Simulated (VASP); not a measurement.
NbIn2Se2: relaxation of the atoms with RPBE

NbIn2Se2, a slab with vacuum:

```xyz
5
Lattice="3.4598 0.0000 0.0000 -1.7299 2.9963 0.0000 0.0000 0.0000 24.3076" Properties=species:S:1:pos:R:3 pbc="T T T"
In    1.7299    0.9988    7.5000
In    1.7299    0.9988   16.8076
Se    1.7299    0.9988   10.4875
Se    1.7299    0.9988   13.8201
Nb    0.0000    0.0000   12.1538
```

The cell isn't the ideal one: the (0 0 1) slab of NbInSe2, cut from the database cell, not relaxed.

| Property | Result |
| --- | --- |
| Program | VASP 6.6.1 |
| Task | relaxation of the atoms |
| Functional | RPBE |
| Potentials or basis | VASP PAW PBE potentials, release 64 (In_d, Se, Nb_sv) |
| Cutoff | 520 eV |
| k mesh | 9 × 9 × 1 |
| Occupations | gaussian, width 0.05 eV |
| Spin | no spin polarisation |
| Dipole correction | yes |
| Atoms held fixed (from 0) | [0, 2] |
| Further INCAR settings | ALGO = Normal; EDIFF = 1e-06; IBRION = 2; EDIFFG = -0.01; NSW = 60 |

```
Energy gained by relaxing : 1.3 meV/atom
Ionic steps               : 19
Band gap on the k mesh    : none (metal or under the smearing width)
```

The path:
| step | energy change (eV) | largest force (eV/Å) | pressure (GPa) |
| --- | --- | --- | --- |
| 1 | 0.0000 | 0.2997 | 0.35 |
| 2 | -0.0033 | 0.2805 | 0.25 |
| 3 | -0.0039 | 0.2683 | 0.19 |
| 4 | -0.0059 | 0.1219 | 0.14 |
| 5 | -0.0061 | 0.0988 | 0.12 |
| 6 | -0.0061 | 0.0988 | 0.12 |
| 7 | -0.0061 | 0.0985 | 0.13 |
| 8 | -0.0062 | 0.0991 | 0.14 |
| 9 | -0.0062 | 0.0981 | 0.15 |
| 10 | -0.0062 | 0.0984 | 0.16 |
| 11 | -0.0062 | 0.1258 | 0.17 |
| 12 | -0.0062 | 0.1075 | 0.16 |
| 13 | -0.0062 | 0.1084 | 0.17 |
| 14 | -0.0063 | 0.1088 | 0.18 |
| 15 | -0.0063 | 0.1099 | 0.19 |
| 16 | -0.0063 | 0.1086 | 0.18 |
| 17 | -0.0063 | 0.1094 | 0.19 |
| 18 | -0.0063 | 0.1089 | 0.19 |
| 19 | -0.0063 | 0.1081 | 0.18 |

Final structure:
```
In Se Nb
1.0
     3.45982    0.00000    0.00000
    -1.72991    2.99629    0.00000
     0.00000    0.00000   24.30757
In Se Nb
2 2 1
Direct
  0.66667 0.33333 0.30855
  0.66667 0.33333 0.69014
  0.66667 0.33333 0.43145
  0.66667 0.33333 0.56977
  0.00000 0.00000 0.50056
```

Levels at points of the mesh, in eV from the Fermi level:
```tsv
k point	band 21	band 22	band 23	band 24	band 25	band 26	band 27	band 28	band 29	band 30
(0.00, 0.00, 0.00)	-2.24	-2.24	-1.34	-1.34	-0.81	1.08	1.28	2.44	2.44	2.53
```

Wall time 14 min on 1 thread of Intel(R) Xeon(R) Platinum 8375C CPU @ 2.90GHz (Ice Lake), on a shared host, peak memory 0.47 GiB.

Caveat: the PAW data sets were made with another functional, which shifts forces and pressure a little; without dispersion, layers of such crystals drift apart on relaxing, which shifts levels and gaps; volumes and pressures include the vacuum.
